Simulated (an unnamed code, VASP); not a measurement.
# GdZn: VASP beside the unnamed code, part 2 of 2

One calculation is typed for both programs; each brings its own data sets and cutoff. How far apart do they land?

VASP 6.6.1 and the unnamed code.

So far: The starting structure; VASP: relaxation of cell and atoms, PBE.

The database entry behind the starting cell differs from later determinations by our own check (about 0.4 % long), so it need not match the best structure at ambient conditions.

## (3) the unnamed code: relaxation of cell and atoms, PBE

Level of this step: the unnamed code beside VASP: Kohn-Sham DFT, plane waves, PBE (unnamed code).

The unnamed code runs on its default PAW (the set named soft_2) files.

The same cell, functional, mesh and smearing now go to the unnamed code, which takes its cutoff from its data sets.

Contents of input.yaml:

```yaml
crystal:
  lattice:
    - [3.618, 0.0, 0.0]
    - [0.0, 3.618, 0.0]
    - [0.0, 0.0, 3.618]
  atoms:
    - { symbol: Gd, position: [0.0, 0.0, 0.0], spin: 7.0 }
    - { symbol: Zn, position: [0.5, 0.5, 0.5] }
hamiltonian:
  xc: pbe
  pseudopotentials: { kind: paw }
magnetization:
  spin_polarized: true
kpoints:
  mp_grid: { grid: [12, 12, 12] }
scf:
  occupations: { method: methfessel_paxton, width: 0.15 }
relax:
  f_tol: 0.01
  max_steps: 60
  cell: { stress_tol: 0.05 }
output:
  forces: true
  stress: true
```

On the command line:

```bash
$ dft run input.yaml --threads 4 --pin off --max-ram 9216MiB --backend cpu --events-out ev --progress --plain --runs-dir out
```

Numbers of over 12 decimals in the logs are rounded to 6 here.

Log:

```text
Engine: dft, aarch64-unknown-linux-gnu
Pseudopotentials: kind: paw
Pseudopotential: Gd, paw, valence charge 18, recommended cutoff 420 eV (normal), Gd.paw
Pseudopotential: Zn, paw, valence charge 12, recommended cutoff 420 eV (normal), Zn.paw
Functional definition: PBE
  parameter kappa = 0.804
  parameter beta = 0.066725
  exchange = pbe_x(kappa = kappa, mu = beta*pi^2/3)
  correlation = pbe_c(beta = beta)
Crystal: 2 atoms, lattice volume = 47.359 Å³
Basis set: ecut = 420 eV, 925 PW (Γ), exchange–correlation on 50×50×50 points (8 copies of the dense FFT grid, shifted against one another)
Bands: 23, of which v1, the nominal top of the filled ones, is band 15 counted from 1 (14 counted from 0)
Symmetry: 48 space group operations
Space group: Pm-3m (ITA 221), of the structure as read, at distance tolerance 3.6e-5 Å
Magnetic group: BNS 221.92 (UNI 1594), of the structure as read, at distance tolerance 3.6e-5 Å
k-points: 84 of 1728
Non-local potential: Gd, projectors of the file, l = 0: 3, l = 1: 2, l = 2: 2, l = 3: 3
Non-local potential: Zn, projectors of the file, l = 0: 2, l = 1: 2, l = 2: 3, l = 3: 1
PAW form: soft (Blöchl's): semilocal exchange-correlation on the pseudo side does not see the compensation charge
PAW one-centre angular grid: Gd, 590 points (default); XC on 64 Gauss nodes
PAW one-centre angular grid: Zn, 590 points (default); XC on 64 Gauss nodes
Initial density: superposition of atomic densities (chi_scale 0.1, normalization cell)
Starting moments: Σ|m| = 7 μB on 1 of 2 sites
Initial wavefunctions: pseudopotential atomic-orbital guess
Functional: x = pbe(κ = 0.804, μ = 0.219515), c = pbe(β = 0.066725)
iter 1 solved again at ethr=2.85e-3 eV; its pass at ethr=3.10e-3 eV (dr2=8.54e-1 eV) is discarded
SCF iter   1: F=—  HF=-12651.991975 eV  |F-HF|=—  |Δ(HF+E_count)|=         —  Δρ=3.17e-2 (↑2.23e-2 ↓3.17e-2)  dr2=8.59e-1  dr2_m=9.30e-2  M=7.122 μB ∫|m|=7.134 μB  β_m=0.30  ethr=2.85e-3  ⟨swp⟩=1.0  Hψ=22352  notcnv=0
Mixer restart at iter 1: flushing history
preconditioner: auto → Kerker (q_TF=auto, 2.528 Å⁻¹)  [metal: Δε(μ)=0.006 eV  Ē_g=9.950 eV  σ=0.150 eV  W_gap=0.02  n_scr=18 (ndim 8)  ℏωp=28.6 eV  f_vac=0.000  D(μ)=3.00/eV (n_scr^D=26)]
spin=Collinear: Kerker preconditioning applied to the charge; magnetization (m = ρ↑ − ρ↓) channel mixes plain (no charge-response kernel on spin).
SCF iter   2: F=—  HF=-12651.883202 eV  |F-HF|=—  |Δ(HF+E_count)|=   1.09e-1  Δρ=2.11e-2 (↑1.01e-2 ↓2.11e-2)  dr2=2.48e-1  dr2_m=6.47e-2  M=7.148 μB ∫|m|=7.162 μB  β_m=0.46  ethr=2.85e-3  ⟨swp⟩=2.0  Hψ=6970  notcnv=0
SCF iter   3: F=—  HF=-12651.926904 eV  |F-HF|=—  |Δ(HF+E_count)|=   4.37e-2  Δρ=1.44e-2 (↑6.91e-3 ↓1.44e-2)  dr2=1.27e-1  dr2_m=2.76e-2  M=7.218 μB ∫|m|=7.233 μB  β_m=0.53  ethr=8.28e-4  ⟨swp⟩=2.6  Hψ=7342  notcnv=0  defer=40
SCF iter   4: F=—  HF=-12651.969108 eV  |F-HF|=—  |Δ(HF+E_count)|=   4.22e-2  Δρ=4.89e-3 (↑2.90e-3 ↓4.89e-3)  dr2=1.95e-2  dr2_m=2.12e-3  M=7.339 μB ∫|m|=7.354 μB  β_m=0.79  ethr=4.24e-4  ⟨swp⟩=2.2  Hψ=7605  notcnv=0  defer=49
SCF iter   5: F=—  HF=-12651.978856 eV  |F-HF|=—  |Δ(HF+E_count)|=   9.75e-3  Δρ=1.07e-3 (↑1.07e-3 ↓9.22e-4)  dr2=9.07e-4  dr2_m=1.42e-4  M=7.420 μB ∫|m|=7.434 μB  β_m=0.90  ethr=6.51e-5  ⟨swp⟩=2.0  Hψ=8335  notcnv=0  defer=50
SCF iter   6: F=—  HF=-12651.979111 eV  |F-HF|=—  |Δ(HF+E_count)|=   2.55e-4  Δρ=4.85e-4 (↑4.85e-4 ↓3.34e-4)  dr2=1.93e-4  dr2_m=1.34e-5  M=7.436 μB ∫|m|=7.449 μB  β_m=0.77  ethr=3.02e-6  ⟨swp⟩=2.0  Hψ=6365  notcnv=0  defer=49
SCF iter   7: F=—  HF=-12651.967370 eV  |F-HF|=—  |Δ(HF+E_count)|=         —  Δρ=7.92e-4 (↑3.73e-4 ↓7.92e-4)  dr2=2.38e-4  dr2_m=9.65e-5  M=7.452 μB ∫|m|=7.465 μB  β_m=0.77  ethr=6.43e-7  ⟨swp⟩=2.0  Hψ=6975  notcnv=0  defer=49
Mixer restart at iter 7: flushing history
iteration 7: the input's own smearing fills from here on; a Gaussian of 0.15 eV has filled iterations ahead of it
SCF iter   8: F=—  HF=-12651.967452 eV  |F-HF|=—  |Δ(HF+E_count)|=   8.22e-5  S|Δr|=    0.00e0  Δρ=3.82e-4 (↑2.55e-4 ↓3.82e-4)  dr2=1.58e-4  dr2_m=3.55e-6  M=7.450 μB ∫|m|=7.462 μB  β_m=0.68  ethr=6.43e-7  ⟨swp⟩=2.0  Hψ=6354  notcnv=0  defer=49
SCF iter   9: F=—  HF=-12651.967420 eV  |F-HF|=—  |Δ(HF+E_count)|=   3.21e-5  S|Δr|=    0.00e0  Δρ=5.03e-4 (↑1.94e-4 ↓5.03e-4)  dr2=1.49e-4  dr2_m=2.28e-5  M=7.458 μB ∫|m|=7.471 μB  β_m=0.59  ethr=5.26e-7  ⟨swp⟩=2.0  Hψ=6360  notcnv=0  defer=49
SCF iter  10: F=—  HF=-12651.967396 eV  |F-HF|=—  |Δ(HF+E_count)|=   2.37e-5  S|Δr|=    0.00e0  Δρ=1.61e-4 (↑1.05e-4 ↓1.61e-4)  dr2=2.08e-5  dr2_m=2.19e-6  M=7.458 μB ∫|m|=7.470 μB  β_m=0.53  ethr=4.97e-7  ⟨swp⟩=1.6  Hψ=4544  notcnv=0  defer=49
SCF iter  11: F=—  HF=-12651.967331 eV  |F-HF|=—  |Δ(HF+E_count)|=   6.57e-5  S|Δr|=    0.00e0  Δρ=3.88e-5 (↑3.85e-5 ↓3.88e-5)  dr2=2.49e-6  dr2_m=1.30e-7  M=7.458 μB ∫|m|=7.470 μB  β_m=0.77  ethr=6.94e-8  ⟨swp⟩=2.1  Hψ=5534  notcnv=0  defer=49
SCF iter  12: F=—  HF=-12651.967332 eV  |F-HF|=—  |Δ(HF+E_count)|=   7.91e-7  S|Δr|=    0.00e0  Δρ=8.29e-6 (↑7.19e-6 ↓8.29e-6)  dr2=1.49e-7  dr2_m=1.92e-9  M=7.458 μB ∫|m|=7.471 μB  β_m=0.81  ethr=8.28e-9  ⟨swp⟩=2.0  Hψ=6328  notcnv=0  defer=49
SCF iter  13: F=-12651.967332 eV  HF=-12651.967332 eV  |F-HF|=5.98e-9  |Δ(HF+E_count)|=   3.76e-8  S|Δr|=    0.00e0  Δρ=2.91e-6 (↑1.88e-6 ↓2.91e-6)  dr2=3.48e-9  dr2_m=1.61e-9  M=7.458 μB ∫|m|=7.471 μB  ethr=3.33e-10  ⟨swp⟩=4.3  Hψ=11974  notcnv=0
SCF 1 converged in 13 iterations: F = -12651.967332 eV  dr2 = 3.48e-9
  greatest PAW one-centre occupation: 0.999 electrons in one spin orbital (limit 2), on the Gd atom at site 0 (counted from 0), in its partial waves of l = 0
relax step   1: F+E_penalty+E_count = -12651.96733161 eV  Δ(F+E_penalty+E_count) = +0.000e0 eV  max|allowed force component| = 1.114e-29 eV/Å  Δτ_max = 0.0000 Å  P = -0.498 GPa  Ω = 47.359 Å³  (13 SCF iters, dr2 threshold 1.00e-7 eV, accepted)
[...]
relax step   2: F+E_penalty+E_count = -12651.96816253 eV  Δ(F+E_penalty+E_count) = -8.309e-4 eV  max|allowed force component| = 2.314e-29 eV/Å  Δτ_max = 0.0000 Å  P = +0.103 GPa  Ω = 46.829 Å³  energy of the carried Pulay correction = +1.655e-4 eV  (6 SCF iters, dr2 threshold 2.00e-7 eV, accepted)
[...]
relax step   3: F+E_penalty+E_count = -12651.96816224 eV  Δ(F+E_penalty+E_count) = +2.887e-7 eV  max|allowed force component| = 1.078e-29 eV/Å  Δτ_max = 0.0000 Å  P = -0.003 GPa  Ω = 46.919 Å³  energy of the carried Pulay correction = +1.374e-4 eV  (6 SCF iters, dr2 threshold 2.63e-8 eV, accepted)
[...]
relax step   4: F+E_penalty+E_count = -12651.96803058 eV  Δ(F+E_penalty+E_count) = +1.317e-4 eV  max|allowed force component| = 1.058e-29 eV/Å  Δτ_max = 0.0000 Å  P = -0.003 GPa  Ω = 46.919 Å³  stress off target by 3.35e-3 GPa  SCF on the basis re-selected at this cell (its energy is not comparable with the rows above)  (6 SCF iters)
basis re-selected at this cell: Δ(F+E_penalty+E_count) = +1.317e-4 eV, ΔP = -0.001 GPa vs the last step (what re-selecting the basis moved, of the pressure what is left beyond the Pulay correction that the steps carried, after the strain that the cell walked since its last selection, with what the two solves' SCF thresholds leave and, on support functions, any second-order correction that the steps lacked; it is no m [...]
SCF converged after 6 iterations
Stability not checked: this state was not tested for a lower state beside it, because cold or Methfessel-Paxton smearing, or corrected tetrahedra, fill the levels in a way that the test cannot read (fill_not_monotonic; see scf.lower_state_search)
Magnetization: 7.4580 μB (18.7290 up, 11.2710 down)
Absolute magnetization: 7.4713 μB (∫|ρ↑−ρ↓|, with the PAW one-centre terms)
Spin contamination: 0.0227 ħ² per cell (⟨S²⟩ above its minimum at these occupations)
Per-site moments (μB) at R_I (Å): [(7.130918, 1.288456), (0.026099, 1.288456)]
Free energy (F): -12651.968031 eV
Harris-Foulkes:  -12651.968031 eV  (|F-HF|=9.09e-12)
Internal energy: -12651.967246 eV  (E = F + TS)
E sigma→0 (E₀):  -12651.967834 eV
Entropy (-TS):   -0.000785 eV (-0.393 meV/atom)
Fermi energy:    12.047652 eV
--- Per-component energies (eV) ---
  E_band       = 33.888416
  E_kinetic    = 533.724080
  E_local      = -3596.544886  (includes V_loc(G=0)·N_el)
  E_nonlocal   = 898.618635
  E_hartree    = 1498.460825
  E_xc         = -371.137120
  E_vxc        = -305.648775  (∫ρ·V_xc dr)
  E_paw        = -8272.847461  (= ΣΔE_a)
  E_vpaw       = -493.182045  (= ΣTr[D̂ρ^β])
  E_aug_tail   = -0.000353  (compensation charges beyond the density's cutoff)
  E_ewald      = -3342.240965
  E_smearing   = -0.000785  (= −TS)
  E_closure    = 0.000000  (closes the sum)
  Σ components = -12651.968031   (vs F -12651.968031, Δ=0.00e0)
--- Forces (eV/Å), atoms counted from 1 ---
  atom   1  Gd     0.00000000    -0.00000000    -0.00000000
  atom   2  Zn     0.00000000     0.00000000     0.00000000
  max |Σ_I F_I| component: 2.09e-29 eV/Å
--- Stress (GPa, compression-positive) ---
       -0.003351      -0.000000       0.000000
       -0.000000      -0.003351       0.000000
        0.000000       0.000000      -0.003351
  P = ⅓ Tr σ = -0.0034 GPa (-0.034 kbar)
--- Relaxed structure (3 steps of the walk, 3 accepted, 1 SCFs on fresh bases) ---
  F+E_penalty+E_count = -12651.96803058 eV   max|allowed force component| = 1.058e-29 eV/Å   (the final SCF, on the basis selected at the relaxed cell)
  cell:  # Å, volume = 46.9186 Å³
    - [3.606742, 0, 0]
    - [0, 3.606742, 0.0]
    - [0, 0.0, 3.606742]
  atoms:
    - { symbol: Gd, position: [0, 0, 0] }
    - { symbol: Zn, position: [0.500000, 0.500000, 0.500000] }
```

Elapsed: 14 s, on 4 threads of Arm Neoverse V2, shared host; peak memory 0.46 GiB.

## (4) Side by side

Known differences besides the PAW data sets themselves: both relaxations stop at a tolerance, which leaves soft axes loose, and VASP keeps its plane-wave basis; the cutoff is 420 eV in the unnamed code and 450 eV in VASP; VASP leaves aspherical gradient terms in its spheres out (LASPH is not set), the unnamed code keeps them; the unnamed code adds a Pulay correction to the stress that steers its cell, VASP none; site moments are counted in spheres of each program's own size. Total energies have different zeros and are not compared.

The two programs side by side:

| quantity | unnamed code | VASP | difference |
| --- | --- | --- | --- |
| volume (Å³) | 46.92 | 46.73 | +0.41 % |
| edge a after relaxation, in the typed setting (Å) | 3.607 | 3.602 | +0.14 % |
| total moment (μB) | 7.46 | 7.46 | 0.00 |
| moment on Gd1 (μB) | 7.13 | 6.92 | +0.21 |

The walks stopped with 0.00 GPa left in the unnamed code and -0.05 GPa in VASP; each walk ends within a tolerance, so the volume difference is uncertain by about these residues over the bulk modulus, most in soft cells.

## (5) VASP: relaxation of cell and atoms, LDA, DFT+U

The relaxed volume is the usual yardstick between codes: its relative difference is about their pressure difference at one cell divided by the bulk modulus. The cell compared in this pair holds 42.91 Å³, against 47.36 Å³ for the pair before.

Contents of INCAR:

```
SYSTEM = GdZn
PREC = Accurate
ENCUT = 450
EDIFF = 1E-06
NELM = 150
ISMEAR = 1
SIGMA = 0.15
LREAL = .FALSE.
ALGO = Normal
GGA = CA
NBANDS = 22
ISPIN = 2
MAGMOM = 7 0
LDAU = .TRUE.
LDAUTYPE = 2
LDAUL = 3 -1
LDAUU = 6 0
LDAUJ = 0 0
LDAUPRINT = 1
LASPH = .TRUE.
LMAXMIX = 6
AMIX = 0.2
BMIX = 1E-04
AMIX_MAG = 0.8
BMIX_MAG = 1E-04
LORBIT = 11
LWAVE = .FALSE.
LCHARG = .FALSE.
KPAR = 2
IBRION = 2
NSW = 50
ISIF = 3
EDIFFG = -0.01
```

Contents of POSCAR:

```
GdZn
1.0
    3.5008418030      0.0000000000      0.0000000000
    0.0000000000      3.5008418030      0.0000000000
    0.0000000000      0.0000000000      3.5008418030
Gd Zn
1 1
Direct
    0.0000000000      0.0000000000      0.0000000000
    0.5000000000      0.5000000000      0.5000000000
```

Contents of KPOINTS:

```
Automatic mesh
0
Gamma
12 12 12
0 0 0
```

Potentials, in the order of the species: Gd and Zn (PBE family, release 64).

On the command line:

```bash
$ mpirun -np 2 vasp_std
```

Log:

```text
[banner, memory and clock lines left out]
running    2 mpi-ranks, on    1 nodes
[...]
|                                                                             |
|               ----> ADVICE to this user running VASP <----                  |
|                                                                             |
|     You enforced a specific xc type in the INCAR file but a different       |
|     [... a line on the potential file left out ...]
|     I HOPE YOU KNOW WHAT YOU ARE DOING!                                     |
|                                                                             |

 LDA part: xc-table for (Slater(with rela. corr.)+CA(PZ))
 , standard interpolation
 POSCAR, INCAR and KPOINTS ok, starting setup
[...]
entering main loop
       N       E                     dE             d eps       ncg     rms          rms(c)
DAV:   1     0.159962766160E+03    0.15996E+03   -0.10917E+04  9630   0.610E+03
DAV:   2     0.136348275546E+02   -0.14633E+03   -0.13188E+03  9906   0.403E+02
[...]
DAV:   9    -0.138669143875E+02   -0.76229E-06   -0.28876E-06  8160   0.247E-02
   2 F= -.13866914E+02 E0= -.13866865E+02  d E =-.418980E-05  mag=     7.5888
 trial-energy change:   -0.000004  1 .order   -0.000065   -0.000383    0.000253
 step:   0.4600(harm=  0.6016)  dis= 0.00000  next Energy=   -13.866992 (dE=-0.821E-04)
[...]
N       E                     dE             d eps       ncg     rms          rms(c)
DAV:   1    -0.138710067830E+02   -0.40932E-02   -0.46112E-02 10324   0.442E+00    0.363E+00
DAV:   2    -0.138684903091E+02    0.25165E-02   -0.69306E-03 11044   0.160E+00    0.137E+00
DAV:   3    -0.138673733425E+02    0.11170E-02   -0.16856E-03 10374   0.126E+00    0.780E-01
DAV:   4    -0.138670928456E+02    0.28050E-03   -0.10613E-03 13144   0.762E-01    0.683E-01
DAV:   5    -0.138671151811E+02   -0.22336E-04   -0.10743E-04 11688   0.202E-01    0.366E-01
DAV:   6    -0.138669978999E+02    0.11728E-03   -0.14707E-04 13186   0.151E-01    0.240E-01
DAV:   7    -0.138669777639E+02    0.20136E-04   -0.79319E-05 14128   0.104E-01    0.122E-01
DAV:   8    -0.138669787234E+02   -0.95950E-06   -0.86468E-06 11110   0.223E-02
   3 F= -.13866979E+02 E0= -.13866938E+02  d E =-.685257E-04  mag=     7.5902
[...]
reached required accuracy - stopping structural energy minimisation
```

From OUTCAR (step 5):

```text
  Total        0.0022957      0.0022957      0.0022957      0.0000000      0.0000000      0.0000000
  in kB        0.0859315      0.0859315      0.0859315      0.0000000      0.0000000      0.0000000
  external PRESSURE =       0.0859315 kB  Pullay stress =       0.0000000 kB

 POSITION                                       TOTAL-FORCE (eV/Angst)
 -----------------------------------------------------------------------------------
      0.00000      0.00000      0.00000        -0.000000     -0.000000      0.000000
      1.74901      1.74901      1.74901         0.000000      0.000000      0.000000
 -----------------------------------------------------------------------------------
    total drift:                                0.000000      0.000000     -0.000000

  FREE ENERGIE OF THE ION-ELECTRON SYSTEM (eV)
  ---------------------------------------------------
  free  energy   TOTEN  =       -13.8669787234 eV

  energy  without entropy=      -13.8668557816  energy(sigma->0) =      -13.86693774

 magnetization (x)
# of ion       s       p       d       f       tot
--------------------------------------------------
    1        0.002  -0.045   0.213   6.905   7.075
    2       -0.020   0.031   0.012   0.000   0.023
--------------------------------------------------
tot         -0.018  -0.014   0.226   6.905   7.099

[... 2 parts as in an earlier step ...]

[... 2 further parts left out ...]
[key lines of the parts left out:]
E-fermi :   3.1737
```

The PAW data sets were made with PBE, a small mismatch for LDA.

## (6) the unnamed code: relaxation of cell and atoms, LDA, DFT+U

The same cell, functional (in two slightly different forms), mesh and smearing now go to the unnamed code, which takes its cutoff from its data sets.

The cell comes out of the VASP series on this material, whose earlier steps may have relaxed, scaled or displaced it; both programs get it as it stands.

input.yaml, the sections that differ from step 3:

```yaml
crystal:
  lattice:
    - [3.500841803, 0.0, 0.0]
    - [0.0, 3.500841803, 0.0]
    - [0.0, 0.0, 3.500841803]
  atoms:
    - { symbol: Gd, position: [0.0, 0.0, 0.0], spin: 7.0 }
    - { symbol: Zn, position: [0.5, 0.5, 0.5] }
hamiltonian:
  xc: lda
  pseudopotentials: { kind: paw }
  hubbard: { sites: [{ species: Gd, l: f, u_eff: 6.0 }] }
# magnetization, kpoints, scf, relax, output: as in step 3
```

On the command line:

```bash
$ dft run input.yaml --threads 4 --pin off --max-ram 9216MiB --backend cpu --events-out ev --progress --plain --runs-dir out
```

Log:

```text
Gd: projections on atomic orbitals take those of the free atom [Kr 4d10] 4f7 5s2 5p6 5d1 6s2, of charge +0.00 (hamiltonian.pseudopotentials.projection_atoms); the dataset's partial waves leave at most 2.5e-4 of an orbital's norm unspanned inside its sphere
[...]
-0.000000      -0.003495       0.000000
       -0.000000       0.000000      -0.003495
  P = ⅓ Tr σ = -0.0035 GPa (-0.035 kbar)
--- Relaxed structure (3 steps of the walk, 3 accepted, 1 SCFs on fresh bases) ---
[...]
cell:  # Å, volume = 42.6820 Å³
    - [3.494741, 0, 0]
    - [0, 3.494741, 0]
    - [0.0, 0, 3.494741]
  atoms:
    - { symbol: Gd, position: [0, 0, 0] }
    - { symbol: Zn, position: [0.500000, 0.500000, 0.500000] }
[key lines of the parts left out:]
SCF converged after 6 iterations
Magnetization: 7.6267 μB (18.8133 up, 11.1867 down)
Free energy (F): -12373.624904 eV
Fermi energy:    13.178612 eV
```

Elapsed: 14 s, on 4 threads; peak memory 0.52 GiB.

## (7) Differences

What differs besides the data sets and the points named for the pairs above, as far as they apply: U acts on the PAW sphere in VASP and on atomic orbitals in the unnamed code, so only states and trends compare; the two LDA forms differ slightly; the unnamed code makes its cores anew for this functional, VASP keeps those of its PBE data sets. Total energies have different zeros and are not compared.

The two programs side by side:

```
                                         quantity  unnamed  VASP  difference
                                      volume (Å³)   42.68  42.80     -0.28 %
edge a after relaxation, in the typed setting (Å)   3.495  3.498     -0.09 %
                                total moment (μB)    7.63   7.59       +0.04
                               moment on Gd1 (μB)    7.25   7.08       +0.18
```

The walks stopped with 0.00 GPa left in the unnamed code and 0.01 GPa in VASP; each walk ends within a tolerance, so the volume difference is uncertain by about these residues over the bulk modulus, most in soft cells.

## (8) Results

```yaml
difference_in_volume_relaxation_of_cell_and_atoms_pbe: 0.41 %
difference_in_moment_on_gd1_relaxation_of_cell_and_atoms_lda_dft_u: 0.18 μB
```

The difference in volume is 0.41 % (relaxation of cell and atoms, PBE), within the 1.2 % picked in this series as the mark of a large difference, as far as the stopping tolerances let one tell. How closely two codes agree says nothing of how well the functional describes the real material.

[Lines on the potential files, build, host, timing and source positions are cut from VASP's logs without a mark.]

[Logs are printed without paths, hosts, clocks, repeated set-up lines and the standing remarks that a program may print on its own settings, such as how far it seeks lower states.]

[Hosts, paths, dates, database ids (printed as entryN), source tags and the programs' standing remarks are cut or masked in the printed files.]
